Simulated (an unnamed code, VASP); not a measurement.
# La2O3 in two plane-wave programs

Aim: how closely do two programs agree when they are given the same cell, functional and k mesh? The cell is taken from a series of runs on this material, whose earlier steps may have relaxed, scaled, displaced or heated it; both programs get it as it stands.

Method: plane waves, with VASP 6.6.1 beside it; PBE, in the unnamed code.

**1. Set-up**

Symmetry: P-3m1, No. 164, trigonal system. Conventional cell: a = 3.940 Å, b = 3.940 Å, c = 6.187 Å, α = 90.00°, β = 90.00°, γ = 120.00°. La has 7 O at 2.37 to 2.74 Å nearest. Nearest to O lie 4 La at 2.37 to 2.46 Å. Nearest to O lie 6 La at 2.74 Å. Farther neighbours and most contacts between anions are not listed.

**2. The unnamed code: relaxation of cell and atoms, PBE**

The unnamed code runs on its default PAW (the set named soft_2) files.

The relaxed volume is the usual yardstick between codes: in a stiff, nearly cubic crystal its relative difference is about their pressure difference at one cell divided by the bulk modulus.

input.yaml

```yaml
crystal:
  lattice:
    - [3.9404524744, 0.0, 0.0]
    - [-1.9702262372, 3.4125319453, 0.0]
    - [0.0, 0.0, 6.1873641449]
  atoms:
    - { symbol: La, position: [0.6666666667, 0.3333333333, 0.752627] }
    - { symbol: La, position: [0.3333333333, 0.6666666667, 0.247373] }
    - { symbol: O, position: [0.6666666667, 0.3333333333, 0.354696071] }
    - { symbol: O, position: [0.3333333333, 0.6666666667, 0.645303929] }
    - { symbol: O, position: [0.0, 0.0, 0.0] }
kpoints:
  mp_grid: { grid: [9, 9, 4] }
hamiltonian:
  xc: pbe
scf:
  occupations: { method: fixed }
output:
  forces: true
  stress: true
  eigenvalues: true
relax:
  adjacent_minimum: "off"
  f_tol: 0.001
  max_steps: 60
  cell: { stress_tol: 0.01 }
```

Run with:

```sh
$ dft run input.yaml --threads 18 --pin off --max-ram 92160MiB --backend cuda --events-out ev --progress --plain --runs-dir out
```

Numbers of over 12 decimals in the logs are rounded to 6 here.

The program printed:

```text
Engine: dft, aarch64-unknown-linux-gnu
Pseudopotentials: kind: paw
Pseudopotential: La, paw, valence charge 11, recommended cutoff 420 eV (normal), La.paw
Pseudopotential: O, paw, valence charge 6, recommended cutoff 420 eV (normal), O.paw
Functional definition: PBE
  parameter kappa = 0.804
  parameter beta = 0.066725
  exchange = pbe_x(kappa = kappa, mu = beta*pi^2/3)
  correlation = pbe_c(beta = beta)
[...]
Crystal: 5 atoms, lattice volume = 83.201 Å³
Basis set: ecut = 420 eV, 1665 PW (Γ), exchange–correlation on 54×54×90 points (8 copies of the dense FFT grid, shifted against one another)
Bands: 25, of which v1, the nominal top of the filled ones, is band 20 counted from 1 (19 counted from 0)
Symmetry: 12 space group operations
Space group: P-3m1 (ITA 164), of the structure as read, at distance tolerance 4.4e-5 Å
k-points: 43 of 324
Non-local potential: La, projectors of the file, l = 0: 3, l = 1: 2, l = 2: 2, l = 3: 3
Non-local potential: O, projectors of the file, l = 0: 2, l = 1: 2, l = 2: 1
PAW form: soft (Blöchl's): semilocal exchange-correlation on the pseudo side does not see the compensation charge
PAW one-centre angular grid: La, 590 points (default); XC on 64 Gauss nodes
PAW one-centre angular grid: O, 110 points (default); XC on 64 Gauss nodes
Initial density: superposition of atomic densities (neutral atoms: chi_scale 0, normalization atom), corrected by the library's trained network
Initial wavefunctions: pseudopotential atomic-orbital guess
[...]
Functional: x = pbe(κ = 0.804, μ = 0.219515), c = pbe(β = 0.066725)
SCF iter   1: F=—  HF=-14212.066968 eV  |F-HF|=—  |Δ(HF+E_count)|=         —  Δρ=2.31e-3  dr2=4.40e-3  ethr=1.77e-3  ⟨swp⟩=4.9  Hψ=4503  notcnv=0  defer=98
preconditioner: auto → Resta (q_TF=auto, 2.415 Å⁻¹)  ε∞=4.8  [insulator: Δε(μ)=3.894 eV  Ē_g=12.452 eV  n_scr=22 (ndim 8)  ℏωp=24.4 eV  f_vac=0.024  ε∞_Penn≈4.8]
SCF iter   2: F=—  HF=-14212.068219 eV  |F-HF|=—  |Δ(HF+E_count)|=   1.25e-3  Δρ=1.44e-3  dr2=9.93e-4  ethr=1.10e-5  ⟨swp⟩=3.6  Hψ=2389  notcnv=0  defer=126
[...]
SCF iter   7: F=-14212.068848 eV  HF=-14212.068848 eV  |F-HF|=1.05e-8  |Δ(HF+E_count)|=   1.56e-7  Δρ=6.31e-6  dr2=3.40e-8  ethr=2.50e-10  ⟨swp⟩=15.4  Hψ=6901  notcnv=0
SCF 1 converged in 7 iterations: F = -14212.068848 eV  dr2 = 3.40e-8
  greatest PAW one-centre occupation: 0.973 electrons in one spin orbital (limit 2), on the La atom at site 1 (counted from 0), in its partial waves of l = 0
relax step   1: F+E_penalty+E_count = -14212.06884778 eV  Δ(F+E_penalty+E_count) = +0.000e0 eV  max|allowed force component| = 1.562e-4 eV/Å  Δτ_max = 0.0000 Å  P = +0.006 GPa  Ω = 83.201 Å³  (7 SCF iters, dr2 threshold 1.00e-7 eV, accepted)
[...]
relax step   2: F+E_penalty+E_count = -14212.06880042 eV  Δ(F+E_penalty+E_count) = +4.736e-5 eV  max|allowed force component| = 1.394e-3 eV/Å  Δτ_max = 0.0003 Å  P = -0.012 GPa  Ω = 83.219 Å³  energy of the carried Pulay correction = -4.711e-5 eV  (6 SCF iters, dr2 threshold 5.00e-10 eV, rejected (line search))
[...]
relax step   3: F+E_penalty+E_count = -14212.06883047 eV  Δ(F+E_penalty+E_count) = +1.731e-5 eV  max|allowed force component| = 5.676e-4 eV/Å  Δτ_max = 0.0001 Å  P = -0.000 GPa  Ω = 83.208 Å³  energy of the carried Pulay correction = -1.775e-5 eV  (8 SCF iters, accepted)
[...]
relax step   4: F+E_penalty+E_count = -14212.06887102 eV  Δ(F+E_penalty+E_count) = -4.054e-5 eV  max|allowed force component| = 5.691e-4 eV/Å  Δτ_max = 0.0000 Å  P = -0.000 GPa  Ω = 83.208 Å³  stress off target by 3.07e-3 GPa  SCF on the basis re-selected at this cell (its energy is not comparable with the rows above)  (6 SCF iters)
basis re-selected at this cell: Δ(F+E_penalty+E_count) = -4.054e-5 eV, ΔP = +0.000 GPa vs the last step (what re-selecting the basis moved, of the pressure what is left beyond the Pulay correction that the steps carried, after the strain that the cell walked since its last selection, with what the two solves' SCF thresholds leave and, on support functions, any second-order correction that the steps lacked; it is no m [...]
SCF converged after 6 iterations
Free energy (F): -14212.068871 eV
Harris-Foulkes:  -14212.068871 eV  (|F-HF|=7.28e-12)
Internal energy: -14212.068871 eV  (E = F + TS)
E sigma→0 (E₀):  -14212.068871 eV
Fermi energy:    9.457206 eV
--- Per-component energies (eV) ---
  E_band       = -15.976459
  E_kinetic    = 911.217233
  E_local      = -1555.261814  (includes V_loc(G=0)·N_el)
  E_nonlocal   = 336.473167
  E_hartree    = 554.192576
  E_xc         = -503.104182
  E_vxc        = -581.490542  (∫ρ·V_xc dr)
  E_paw        = -11307.786568  (= ΣΔE_a)
  E_vpaw       = -235.306870  (= ΣTr[D̂ρ^β])
  E_aug_tail   = 0.007209  (compensation charges beyond the density's cutoff)
  E_ewald      = -2647.806491
  E_smearing   = -0.000000  (= −TS)
  E_closure    = 0.000000  (closes the sum)
  Σ components = -14212.068871   (vs F -14212.068871, Δ=0.00e0)
--- Forces (eV/Å), atoms counted from 1 ---
  atom   1  La     0.00000000    -0.00000000    -0.00018059
  atom   2  La     0.00000000     0.00000000     0.00018059
  atom   3  O      0.00000000     0.00000000    -0.00056907
  atom   4  O      0.00000000    -0.00000000     0.00056907
  atom   5  O      0.00000000     0.00000000     0.00000000
  max |Σ_I F_I| component: 2.31e-18 eV/Å
--- Stress (GPa, compression-positive) ---
       -0.001594       0.000000      -0.000000
        0.000000      -0.001594       0.000000
       -0.000000       0.000000       0.003072
  P = ⅓ Tr σ = -0.0000 GPa (-0.000 kbar)
--- Band table (eV; the first three rows and the last of 43) ---
  k-point 0: bands = [... 16 lower, 7.8536, 9.1221, 9.1221, 9.3758, 13.6966, 14.0566, 14.0566, 14.5142, ... 1 higher]
  k-point 1: bands = [... 16 lower, 8.1969, 9.0879, 9.1621, 9.1621, 13.8366, 14.1067, 14.1067, 14.5137, ... 1 higher]
  k-point 2: bands = [... 16 lower, 8.4934, 8.7164, 9.2075, 9.2075, 14.0659, 14.1516, 14.1516, 14.2949, ... 1 higher]
  k-point 42: bands = [... 16 lower, 8.9292, 9.1978, 9.1978, 9.2416, 13.6742, 14.2475, 14.2870, 14.2870, ... 1 higher]
--- Relaxed structure (3 steps of the walk, 2 accepted, 1 SCFs on fresh bases) ---
  F+E_penalty+E_count = -14212.06887102 eV   max|allowed force component| = 5.691e-4 eV/Å   (the final SCF, on the basis selected at the relaxed cell)
  cell:  # Å, volume = 83.2077 Å³
    - [3.940386, 0.0, 0]
    - [-1.970193, 3.412475, 0]
    - [0, 0, 6.188068]
  atoms:
    - { symbol: La, position: [0.666667, 0.333333, 0.752617] }
    - { symbol: La, position: [0.333333, 0.666667, 0.247383] }
    - { symbol: O, position: [0.666667, 0.333333, 0.354720] }
    - { symbol: O, position: [0.333333, 0.666667, 0.645280] }
    - { symbol: O, position: [0, 0, 0] }
```

Run time: 3.1 s. Hardware: 1 × NVIDIA GB200 with 18 threads of Arm Neoverse V2, shared host; peak memory 1.1 GiB.

Reading the cycles: dr2 is the Hartree energy of the density residual (eV), the measure of convergence; HF is the Harris–Foulkes estimate of the energy, which meets the free energy F at convergence.

**3. VASP: relaxation of cell and atoms, PBE**

The same cell, functional and mesh now go to VASP, with its own data sets.

Lines of VASP's logs that name or quote its potential files are left out.

INCAR

```
SYSTEM = La2O3
PREC = Accurate
ENCUT = 600
EDIFF = 1E-07
NELM = 200
ISMEAR = 0
SIGMA = 0.01
LREAL = .FALSE.
ALGO = Normal
GGA = PE
NBANDS = 26
LASPH = .TRUE.
LORBIT = 11
LWAVE = .FALSE.
LCHARG = .FALSE.
ISIF = 3
IBRION = 2
NSW = 80
EDIFFG = -0.005
GGA_COMPAT = .FALSE.
NELMIN = 4
EFERMI = MIDGAP
LMAXMIX = 6
KPAR = 2
```

POSCAR

```
La2O3
1.0
    3.9404520000      0.0000000000      0.0000000000
   -1.9702260000      3.4125320000      0.0000000000
    0.0000000000      0.0000000000      6.1873640000
La O
2 3
Direct
    0.6666667155      0.3333334310      0.7526269668
    0.3333332845      0.6666665690      0.2473730332
    0.6666667155      0.3333334310      0.3546961194
    0.3333332845      0.6666665690      0.6453038806
    0.0000000000      0.0000000000      0.0000000000
```

KPOINTS

```
Automatic mesh
0
Gamma
9 9 4
0 0 0
```

PAW data sets: La and O (PBE family, release 64).

Run with:

```sh
$ mpirun -np 2 vasp_std
```

The program printed:

```text
[banner, memory and clock lines left out]
running    2 mpi-ranks, on    1 nodes
 distrk:  each k-point on    1 cores,    2 groups
 distr:  one band on    1 cores,    1 groups

 POSCAR found type information on POSCAR LaO
 POSCAR found :  2 types and       5 ions
 LDA part: xc-table for (Slater+PW92), standard interpolation
 POSCAR, INCAR and KPOINTS ok, starting setup
 FFT: planning ... GRIDC
 FFT: planning ... GRID_SOFT
 FFT: planning ... GRID
 WAVECAR not read
 entering main loop
       N       E                     dE             d eps       ncg     rms          rms(c)
DAV:   1     0.490829758904E+03    0.49083E+03   -0.16996E+04  2284   0.259E+03
DAV:   2     0.929104606472E+02   -0.39792E+03   -0.38636E+03  3140   0.386E+02
DAV:   3    -0.297247359316E+02   -0.12264E+03   -0.11993E+03  3810   0.212E+02
DAV:   4    -0.464781134110E+02   -0.16753E+02   -0.16727E+02  3832   0.835E+01
DAV:   5    -0.475253491454E+02   -0.10472E+01   -0.10466E+01  3800   0.242E+01    0.149E+01
DAV:   6    -0.418692823785E+02    0.56561E+01   -0.51270E+01  3528   0.408E+01    0.769E+00
DAV:   7    -0.418374902138E+02    0.31792E-01   -0.56955E+00  4352   0.232E+01    0.352E+00
DAV:   8    -0.418305346949E+02    0.69555E-02   -0.53440E-01  3792   0.598E+00    0.131E+00
DAV:   9    -0.418289524475E+02    0.15822E-02   -0.83453E-02  3928   0.244E+00    0.392E-01
DAV:  10    -0.418316178676E+02   -0.26654E-02   -0.38189E-02  3968   0.129E+00    0.199E-01
DAV:  11    -0.418325572093E+02   -0.93934E-03   -0.12347E-02  3808   0.804E-01    0.142E-01
DAV:  12    -0.418327769692E+02   -0.21976E-03   -0.26540E-03  3504   0.377E-01    0.677E-02
DAV:  13    -0.418327901532E+02   -0.13184E-04   -0.13509E-03  3864   0.238E-01    0.208E-02
DAV:  14    -0.418328021752E+02   -0.12022E-04   -0.17688E-04  3640   0.104E-01    0.139E-02
DAV:  15    -0.418327993472E+02    0.28280E-05   -0.46556E-05  4040   0.500E-02    0.363E-03
DAV:  16    -0.418328000735E+02   -0.72630E-06   -0.71032E-06  3456   0.166E-02    0.582E-03
DAV:  17    -0.418327994800E+02    0.59353E-06   -0.23264E-06  4080   0.114E-02    0.217E-03
DAV:  18    -0.418327994590E+02    0.20943E-07   -0.53164E-07  3080   0.481E-03
   1 F= -.41832799E+02 E0= -.41832799E+02  d E =-.418328E+02
[...]
2 F= -.41832771E+02 E0= -.41832771E+02  d E =0.287179E-04
[...]
3 F= -.41833128E+02 E0= -.41833128E+02  d E =-.329022E-03
 curvature:  -0.24 expect dE=-0.593E-05 dE for cont linesearch -0.333E-08
 trial: gam= 0.02132 g(F)=  0.215E-04 g(S)=  0.284E-05 ort =-0.428E-05 (trialstep = 0.898E+00)
 search vector abs. value=  0.247E-04
 bond charge predicted
       N       E                     dE             d eps       ncg     rms          rms(c)
DAV:   1    -0.418331508765E+02   -0.22398E-04   -0.25059E-03  4060   0.439E-01    0.270E-02
DAV:   2    -0.418331441241E+02    0.67524E-05   -0.13869E-04  3646   0.764E-02    0.113E-02
DAV:   3    -0.418331418635E+02    0.22606E-05   -0.17070E-05  4420   0.443E-02    0.543E-03
DAV:   4    -0.418331415226E+02    0.34081E-06   -0.24937E-06  4336   0.142E-02    0.243E-03
DAV:   5    -0.418331418280E+02   -0.30535E-06   -0.78633E-07  3488   0.598E-03    0.133E-03
DAV:   6    -0.418331419828E+02   -0.15478E-06   -0.34835E-07  2256   0.567E-03    0.648E-04
DAV:   7    -0.418331421209E+02   -0.13813E-06   -0.57018E-08  1494   0.488E-03    0.426E-04
DAV:   8    -0.418331421285E+02   -0.75920E-08   -0.46536E-08  1416   0.326E-03
   4 F= -.41833142E+02 E0= -.41833142E+02  d E =-.136474E-04
 trial-energy change:   -0.000014  1 .order   -0.000014   -0.000022   -0.000006
 step:   1.2081(harm=  1.2081)  dis= 0.00084  next Energy=   -41.833143 (dE=-0.146E-04)
 reached required accuracy - stopping structural energy minimisation
```

Parts of OUTCAR (step 3):

```text
ion  position               nearest neighbor table
   1  0.667  0.333  0.753-   4 2.37   4 2.37   4 2.37   3 2.46   5 2.74   5 2.74   5 2.74
   2  0.333  0.667  0.247-   3 2.37   3 2.37   3 2.37   4 2.46   5 2.74   5 2.74   5 2.74
   3  0.667  0.333  0.355-   2 2.37   2 2.37   2 2.37   1 2.46
   4  0.333  0.667  0.645-   1 2.37   1 2.37   1 2.37   2 2.46
   5  0.000  0.000  0.000-   2 2.74   1 2.74   1 2.74   2 2.74   1 2.74   2 2.74

  LATTYP: Found a hexagonal cell.
 ALAT       =     3.9404520000
 C/A-ratio  =     1.5702168178

 Subroutine GETGRP returns: Found 12 space group operations
 (whereof 12 operations were pure point group operations)

The static configuration has the point symmetry D_3d.

 Found     43 irreducible k-points:

   k-points           NKPTS =     43   k-points in BZ     NKDIM =     43   number of bands    NBANDS=     26

   dimension x,y,z NGX =    32 NGY =   32 NGZ =   50
   dimension x,y,z NGXF=    64 NGYF=   64 NGZF=  100

   ENCUT  =  600.0 eV  44.10 Ry    6.64 a.u.   7.87  7.87 12.36*2*pi/ulx,y,z

   NELECT =      40.0000    total number of electrons

 k-points in reciprocal lattice and weights: Automatic mesh
   0.00000000  0.00000000  0.00000000       0.003
   0.11111111 -0.00000000  0.00000000       0.019
   0.22222222  0.00000000  0.00000000       0.019
   0.33333333  0.00000000  0.00000000       0.019
   0.44444444  0.00000000  0.00000000       0.019
   0.11111111  0.11111111  0.00000000       0.019
   0.22222222  0.11111111  0.00000000       0.037
   0.33333333  0.11111111  0.00000000       0.037
   0.44444444  0.11111111  0.00000000       0.019
[...]
0.33333333  0.22222222  0.50000000       0.037
   0.33333333  0.33333333  0.50000000       0.006

 average (electrostatic) potential at core
       1 -95.1612       2 -95.1612       3 -67.2047       4 -67.2047       5 -66.7036

 E-fermi :   7.7616

 k-point     1 :       0.0000    0.0000    0.0000
  band No.  band energies     occupation
    ...
     16       3.7547      2.00000
     17       4.2164      2.00000
     18       5.4861      2.00000
     19       5.4862      2.00000
     20       5.7426      2.00000
     21      10.1044      0.00000
     22      10.4590      0.00000
     23      10.4590      0.00000
     24      10.9161      0.00000
     25      11.1473      0.00000
    ...

 k-point     2 :       0.1111   -0.0000    0.0000
  band No.  band energies     occupation
    ...
     16       3.8038      2.00000
     17       4.5386      2.00000
     18       5.3107      2.00000
     19       5.4730      2.00000
     20       5.6938      2.00000
     21      10.2119      0.00000
     22      10.4565      0.00000
     23      10.5400      0.00000
     24      10.9471      0.00000
     25      11.0981      0.00000
    ...

 k-point     3 :       0.2222    0.0000    0.0000
  band No.  band energies     occupation
    ...
     16       4.1113      2.00000
     17       4.8873      2.00000
     18       4.9834      2.00000
     19       5.4720      2.00000
     20       5.6315      2.00000
     21      10.0849      0.00000
     22      10.4930      0.00000
     23      10.7247      0.00000
     24      11.0460      0.00000
     25      11.0584      0.00000
    ...

  Total        0.0045586      0.0045586     -0.0127844      0.0000000      0.0000000     -0.0000000
  in kB        0.0880672      0.0880672     -0.2469822      0.0000000      0.0000000     -0.0000000
  external PRESSURE =      -0.0236159 kB  Pullay stress =       0.0000000 kB

  energy-cutoff  :      600.00
  volume of cell :       82.93
      direct lattice vectors                 reciprocal lattice vectors
     3.936180342 -0.000000000 -0.000000000     0.254053400  0.146677779  0.000000000
    -1.968090171  3.408832635  0.000000000     0.000000000  0.293355558  0.000000000
    -0.000000000 -0.000000000  6.180799262    -0.000000000 -0.000000000  0.161791373

 POSITION                                       TOTAL-FORCE (eV/Angst)
 -----------------------------------------------------------------------------------
      1.96809      1.13628      4.65212         0.000000     -0.000000      0.002947
     -0.00000      2.27255      1.52868        -0.000000      0.000000     -0.002947
      1.96809      1.13628      2.19226        -0.000000      0.000000     -0.001715
     -0.00000      2.27255      3.98854        -0.000000     -0.000000      0.001715
     -0.00000     -0.00000      6.18080        -0.000000     -0.000000     -0.000000
 -----------------------------------------------------------------------------------
    total drift:                               -0.000000      0.000000      0.000000

  FREE ENERGIE OF THE ION-ELECTRON SYSTEM (eV)
  ---------------------------------------------------
  free  energy   TOTEN  =       -41.8331421285 eV

  energy  without entropy=      -41.8331421285  energy(sigma->0) =      -41.83314213

 reached required accuracy - stopping structural energy minimisation

 total charge
# of ion       s       p       d       f       tot
--------------------------------------------------
    1        2.018   5.696   0.635   0.239   8.589
    2        2.018   5.696   0.635   0.239   8.589
    3        1.566   3.463   0.000   0.000   5.029
    4        1.566   3.463   0.000   0.000   5.029
    5        1.553   3.376   0.000   0.000   4.928
--------------------------------------------------
tot          8.721  21.694   1.270   0.479  32.164

[... 3 further parts left out ...]
```

CONTCAR:

```
La2O3
   1.00000000000000
     3.9361803424615238   -0.0000000000000000   -0.0000000000000000
    -1.9680901712307619    3.4088326345411528    0.0000000000000000
    -0.0000000000000000   -0.0000000000000000    6.1807992619523464
  La              O
     2     3
Direct
     0.6666667154999999    0.3333334309999998    0.7526724506573693
     0.3333332845000001    0.6666665690000002    0.2473275493426307
     0.6666667154999999    0.3333334309999998    0.3546891553900376
     0.3333332845000001    0.6666665690000002    0.6453108446099625
     0.0000000000000000    0.0000000000000000    1.0000000000000000
```

**4. Side by side**

Known differences besides the potentials themselves: fixed occupations in the unnamed code, narrow Gaussian smearing in VASP; the cutoff is 420 eV in the unnamed code and 600 eV in VASP; the unnamed code adds a Pulay correction to the stress that steers its cell, VASP none. Total energies have different zeros and are not compared.

The two programs side by side:

| quantity | unnamed code | VASP | difference |
| --- | --- | --- | --- |
| volume (Å³) | 83.21 | 82.93 | +0.33 % |
| edge a after relaxation, in the typed setting (Å) | 3.940 | 3.936 | +0.11 % |
| edge c after relaxation, in the typed setting (Å) | 6.188 | 6.181 | +0.12 % |

**5. Outcome**

```
difference in volume (relaxation of cell and atoms, PBE) : 0.33 %
```

The difference in volume is 0.33 % (relaxation of cell and atoms, PBE), within the 1.2 % picked in this series as the mark of a large difference, as far as the stopping tolerances let one tell. Such differences can come from data sets, numerical settings and the points named under the comparisons, not from the functional's error against experiment.

[Lines on the potential files, build, host, timing and source positions are cut from VASP's logs without a mark.]

[Logs are printed without paths, hosts, clocks, repeated set-up lines and the standing remarks that a program may print on its own settings, such as how far it seeks lower states.]

[Hosts, paths, dates, database ids (printed as entryN), source tags and the programs' standing remarks are cut or masked in the printed files.]

[VASP runs that did not converge can be left out without a line of their own.]
